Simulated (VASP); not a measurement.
# Na2Au (scan) (I4/mcm) in VASP: a series of runs

The runs below take Na2Au (scan) through single point, with r2SCAN.

Program: VASP 6.6.1. These are calculated values, not measurements. Logs are shortened: lines on timing, memory, paths and dates and some standing lists are left out, and cuts for length are marked.

**1. The crystal as given**

It takes space group I4/mcm (No. 140, tetragonal). Conventional cell: a = 7.195 Å, b = 7.195 Å, c = 5.599 Å, α = 90.00°, β = 90.00°, γ = 90.00°. Na (site symmetry m2m) is surrounded by 4 Au at 3.01 Å and 2 Na at 3.21 Å. Around Au (site symmetry 422) lie 2 Au at 2.80 Å and 8 Na at 3.01 Å.

**2. Single point, r2SCAN**

POSCAR

```
Na2Au
1.0
   -3.5977307605      3.5977307605      2.7994444710
    3.5977307605     -3.5977307605      2.7994444710
    3.5977307605      3.5977307605     -2.7994444710
Na Au
4 2
Direct
    0.6726664260      0.1726664260      0.8453328519
    0.1726664260      0.3273335740      0.5000000000
    0.3273335740      0.8273335740      0.1546671481
    0.8273335740      0.6726664260      0.5000000000
    0.2500000000      0.2500000000      0.0000000000
    0.7500000000      0.7500000000      0.0000000000
```

INCAR.step1

```
  ALGO = Normal
  EDIFF = 1E-4
  ENCUT = 520
  GGA = PE
  ISMEAR = 0
  LASPH = True
  LCHARG = False
  LREAL = False
  LWAVE = True
  NBANDS = 34
  NELM = 100
  PREC = Accurate
  SIGMA = 0.1
```

INCAR.step2

```
  ALGO = Normal
  EDIFF = 1E-6
  ENCUT = 520
  ISIF = 2
  ISMEAR = 0
  ISTART = 1
  LASPH = True
  LCHARG = True
  LELF = True
  LMIXTAU = True
  LREAL = False
  LVHAR = True
  LWAVE = False
  METAGGA = R2SCAN
  NBANDS = 34
  NELM = 100
  PREC = Accurate
  SIGMA = 0.1
```

KPOINTS

```
k-points
0
Gamma
  8 8 8
```

Potentials or basis: VASP PAW PBE potentials, release 64 (Na_pv, Au).

Started as:

```sh
> cat potpaw_PBE.64/Na_pv/POTCAR potpaw_PBE.64/Au/POTCAR > POTCAR
> cp INCAR.step1 INCAR
> mpirun -np 1 vasp_std > vasp.out
> cp INCAR.step2 INCAR
> mpirun -np 1 vasp_std > vasp.out
```

OUTCAR:

```text
EDIFF = 1E-6
   ENCUT = 520
   ISIF = 2
   ISMEAR = 0
   ISTART = 1
   LASPH = True
   LREAL = False
   METAGGA = R2SCAN
   NELM = 100
   PREC = Accurate

 ion  position               nearest neighbor table
   1  0.673  0.173  0.845-   5 3.01   6 3.01   5 3.01   6 3.01
   2  0.173  0.327  0.500-   6 3.01   5 3.01   5 3.01   6 3.01
   3  0.327  0.827  0.155-   5 3.01   6 3.01   5 3.01   6 3.01
   4  0.827  0.673  0.500-   5 3.01   6 3.01   6 3.01   5 3.01
   5  0.250  0.250  0.000-   6 2.80   6 2.80   4 3.01   2 3.01   4 3.01   2 3.01   1 3.01   3 3.01
                             3 3.01   1 3.01
   6  0.750  0.750  0.000-   5 2.80   5 2.80   2 3.01   4 3.01   2 3.01   4 3.01   3 3.01   1 3.01
                             1 3.01   3 3.01

  LATTYP: Found a body centered tetragonal cell.
 ALAT       =     7.1954615210
 C/A-ratio  =     0.7781139439

  Lattice vectors:

 A1 = (  -3.5977307605,   3.5977307605,   2.7994444710)
 A2 = (   3.5977307605,  -3.5977307605,   2.7994444710)
 A3 = (   3.5977307605,   3.5977307605,  -2.7994444710)

Analysis of symmetry for initial positions (statically):
=====================================================================
 Subroutine PRICEL returns:
 Original cell was already a primitive cell.

 Routine SETGRP: Setting up the symmetry group for a
 body centered tetragonal supercell.

 Subroutine GETGRP returns: Found 16 space group operations
 (whereof  8 operations were pure point group operations)
 out of a pool of 16 trial point group operations.

The static configuration has the point symmetry C_4h.
 The point group associated with its full space group is D_4h.

Analysis of symmetry for dynamics (positions and initial velocities):
=====================================================================
 Subroutine PRICEL returns:
 Original cell was already a primitive cell.

 Routine SETGRP: Setting up the symmetry group for a
 body centered tetragonal supercell.

 Subroutine GETGRP returns: Found 16 space group operations
 (whereof  8 operations were pure point group operations)
 out of a pool of 16 trial point group operations.

The dynamic configuration has the point symmetry C_4h.
 The point group associated with its full space group is D_4h.

 Subroutine INISYM returns: Found 16 space group operations
 (whereof  8 operations are pure point group operations),
 and found     1 'primitive' translations

----------------------------------------------------------------------------------------

                                     Primitive cell

  volume of cell :     144.9403

[... 104 lines left out ...]
   POTIM  = 0.5000    time-step for ionic-motion
   TEBEG  =    0.0;   TEEND  =   0.0 temperature during run
   PSTRESS=    0.0 pullay stress
   NELECT =      50.0000    total number of electrons
   NUPDOWN=      -1.0000    fix difference up-down
   EMIN   =  10.00;   EMAX   =-10.00  energy-range for DOS
   EFERMI =   0.00;   METHOD = LEGACY
   ISMEAR =     0;   SIGMA  =   0.10  broadening in eV -4-tet -1-fermi 0-gaus
   EFERMI_NEDOS =   21; number of points for ismear=-14 and -15
   IALGO  =     38    algorithm
   IMIX   =      4    mixing-type and parameters
     AMIX     =   0.40;   BMIX     =  1.00
     AMIX_MAG =   1.60;   BMIX_MAG =  1.00
  volume/ion in A,a.u.               =      24.16       163.02
  Fermi-wavevector in a.u.,A,eV,Ry     =   1.148158  2.169705 17.936119  1.318268
  Thomas-Fermi vector in A             =   2.284835
   LORBIT       =      0    0 simple, 1 ext, 2 COOP (PROOUT), +10 PAW based schemes
   METAGGA = R2SCAN    functional components
   LHFCALC =     F    Hartree Fock is set to
   AEXX    =    0.0000 exact exchange contribution
   IVDW    =     0    specifies the selected vdW correction
   LEPSILON=     F    determine dielectric tensor
   LRPA    =     F    only Hartree local field effects (RPA)
 non-spin polarized calculation
 Gauss-broadening in eV      SIGMA  =   0.10
  energy-cutoff  :      520.00
  volume of cell :      144.94
 maximum number of plane-waves:      3922
 NGX is ok and might be reduce to    48
   NGX = 21   NGY = 21   NGZ = 21

 number of electron      49.9999996 magnetization

 Free energy of the ion-electron system (eV)
  ---------------------------------------------------
  ext. energy  EPLUGINS =         0.00000000
  ---------------------------------------------------
  free energy    TOTEN  =      -117.18926057 eV

  energy without entropy =     -117.18164503  energy(sigma->0) =     -117.18545280

 E-fermi :   2.9613     XC(G=0):  -9.1055

 val. band max:        2.9456897880   @ k =  -0.2500  -0.2500   0.1250
 cond. band min:       2.9936418742   @ k =  -0.1250  -0.3750   0.1250
 fundamental gap:      0.0479520862
 Fermi energy:         2.9613428803

 k-point     1 :       0.0000    0.0000    0.0000
  band No.  band energies     occupation
      1     -22.6624      2.00000
      2     -22.6623      2.00000
      3     -22.6557      2.00000
      4     -22.6491      2.00000
      5     -22.6250      2.00000
      6     -22.6248      2.00000
[... 877 lines left out ...]
     33      10.3014      0.00000
     34      10.3014      0.00000

 [... further k-points ...]

------------------------ aborting loop because EDIFF is reached ----------------------------------------

  FORCE on cell =-STRESS in cart. coord.  units (eV):
  Direction    XX          YY          ZZ          XY          YZ          ZX
  --------------------------------------------------------------------------------------
  -------------------------------------------------------------------------------------
  Total        0.7055388      0.7055388      0.8313895      0.0000000      0.0000000      0.0000000
  in kB        7.7990609      7.7990609      9.1902205      0.0000000      0.0000000      0.0000000
  external PRESSURE =       8.2627808 kB  Pullay stress =       0.0000000 kB

 VOLUME and BASIS-vectors are now :
 -----------------------------------------------------------------------------
  energy-cutoff  :      520.00
  volume of cell :      144.94
      direct lattice vectors                 reciprocal lattice vectors
    -3.597730761  3.597730761  2.799444471     0.000000000  0.138976492  0.178606865
     3.597730761 -3.597730761  2.799444471     0.138976492  0.000000000  0.178606865
     3.597730761  3.597730761 -2.799444471     0.138976492  0.138976492  0.000000000

 POSITION                                       TOTAL-FORCE (eV/Angst)
 -----------------------------------------------------------------------------------
      1.24241      4.84015      0.00000         0.004681      0.004681     -0.000000
      2.35532      1.24241      0.00000        -0.004681      0.004681      0.000000
      2.35532     -1.24241      2.79944        -0.004681     -0.004681      0.000000
      1.24241      2.35532      2.79944         0.004681     -0.004681      0.000000
      0.00000      0.00000      1.39972        -0.000000      0.000000      0.000000
      0.00000      0.00000      4.19917        -0.000000      0.000000      0.000000
 -----------------------------------------------------------------------------------
    total drift:                                0.000000      0.000000     -0.000000

  FREE ENERGIE OF THE ION-ELECTRON SYSTEM (eV)
  ---------------------------------------------------
  free  energy   TOTEN  =      -117.1892605725 eV

  energy  without entropy=     -117.1816450271  energy(sigma->0) =     -117.18545280
```

Wall time 11 min (1 thread of Intel Xeon Platinum 8488C (Sapphire Rapids), shared host); peak memory 0.5 GiB.

Results:

* Free energy: -117.1893 eV
* Pressure: 0.8 GPa
* Largest force: 0.007 eV/Å
* Band gap on the k mesh: none (metal or under the smearing width)

Forces in eV/Å, atoms in the order of the input:
```
Na   0.005  0.005  0.000
Na  -0.005  0.005  0.000
Na  -0.005 -0.005  0.000
Na   0.005 -0.005  0.000
Au   0.000  0.000  0.000
Au   0.000  0.000  0.000
```

Stress tensor (GPa, compression positive):
```
0.78 0.00 0.00
0.00 0.78 0.00
0.00 0.00 0.92
```

Caveat: the PAW data sets were made with another functional, which shifts forces and pressure a little.

**3. Single point, r2SCAN**

This run uses another cell than the first one, of 25.31 Å³/atom, 1.048 times its volume.

POSCAR

```
Na2Au
1.0
   -3.7085000000      3.7085000000      2.7610000000
    3.7085000000     -3.7085000000      2.7610000000
    3.7085000000      3.7085000000     -2.7610000000
Na Au
4 2
Direct
    0.6580000000      0.1580000000      0.8160000000
    0.1580000000      0.3420000000      0.5000000000
    0.3420000000      0.8420000000      0.1840000000
    0.8420000000      0.6580000000      0.5000000000
    0.2500000000      0.2500000000      0.0000000000
    0.7500000000      0.7500000000      0.0000000000
```

INCAR.step1

```
PREC     = Accurate       # precision mode
ENCUT    = 520            # plane-wave cutoff, eV
ISMEAR   = 0              # smearing method
SIGMA    = 0.1            # smearing width, eV
LREAL    = F              # projectors in reciprocal space
LASPH    = T              # aspherical terms in the spheres
NELM     = 100            # most SCF steps
NBANDS   = 34             # bands
GGA      = PE             # functional
ALGO     = Normal         # electronic algorithm
EDIFF    = 1E-4           # SCF threshold, eV
LWAVE    = T              # write WAVECAR
LCHARG   = F              # write CHGCAR
```

INCAR.step2

```
PREC     = Accurate       # precision mode
ENCUT    = 520            # plane-wave cutoff, eV
EDIFF    = 1E-7           # SCF threshold, eV
ISMEAR   = 0              # smearing method
SIGMA    = 0.1            # smearing width, eV
LREAL    = F              # projectors in reciprocal space
LASPH    = T              # aspherical terms in the spheres
NELM     = 100            # most SCF steps
ALGO     = Normal         # electronic algorithm
ISIF     = 2              # what is computed and relaxed
LWAVE    = F              # write WAVECAR
LCHARG   = F              # write CHGCAR
METAGGA  = R2SCAN         # meta-GGA
LMIXTAU  = T            
NBANDS   = 34             # bands
ISTART   = 1
```

KPOINTS

```
Automatic mesh
0
Gamma
  4 4 4
```

Potentials or basis: VASP PAW PBE potentials, release 64 (Na_pv, Au).

Started as:

```sh
> cat potpaw_PBE.64/Na_pv/POTCAR potpaw_PBE.64/Au/POTCAR > POTCAR
> cp INCAR.step1 INCAR
> mpirun -np 1 vasp_std > vasp.out
> cp INCAR.step2 INCAR
> mpirun -np 1 vasp_std > vasp.out
```

Run time: 4.5 min. Hardware: 1 thread of Intel Xeon Platinum 8488C (Sapphire Rapids), shared host; peak memory 0.37 GiB.

Results (log left out):

```yaml
Free_energy: -117.2058 eV
Pressure: -1.0 GPa
Largest_force: 0.326 eV/Å
Band_gap_on_the_k_mesh: none (metal or under the smearing width)
```

Forces in eV/Å, atoms in the order of the input:
```
Na   0.230  0.230  0.000
Na  -0.230  0.230  0.000
Na  -0.230 -0.230  0.000
Na   0.230 -0.230  0.000
Au   0.000  0.000  0.000
Au   0.000  0.000  0.000
```

Stress tensor (GPa, compression positive):
```
-0.50  0.00  0.00
 0.00 -0.50  0.00
 0.00  0.00 -2.04
```

Levels at points of the mesh, in eV from the Fermi level:
| k point | band 21 | band 22 | band 23 | band 24 | band 25 | band 26 | band 27 | band 28 | band 29 | band 30 |
| --- | --- | --- | --- | --- | --- | --- | --- | --- | --- | --- |
| (0.00, 0.00, 0.00) | -3.42 | -3.04 | -3.04 | 0.46 | 0.75 | 0.75 | 1.48 | 2.31 | 3.05 | 3.05 |
| (0.50, 0.00, 0.00) | -4.19 | -4.19 | -4.07 | -4.07 | 0.07 | 0.07 | 1.17 | 1.17 | 3.67 | 3.67 |
| (0.50, 0.50, 0.00) | -3.53 | -3.04 | -3.04 | -2.56 | 1.00 | 1.46 | 1.83 | 1.94 | 2.58 | 3.45 |
| (0.50, 0.50, 0.50) | -3.69 | -3.04 | -3.04 | -1.32 | -1.32 | -0.31 | 0.38 | 1.18 | 5.06 | 5.06 |

Caveat: the PAW data sets were made with another functional, which shifts forces and pressure a little.
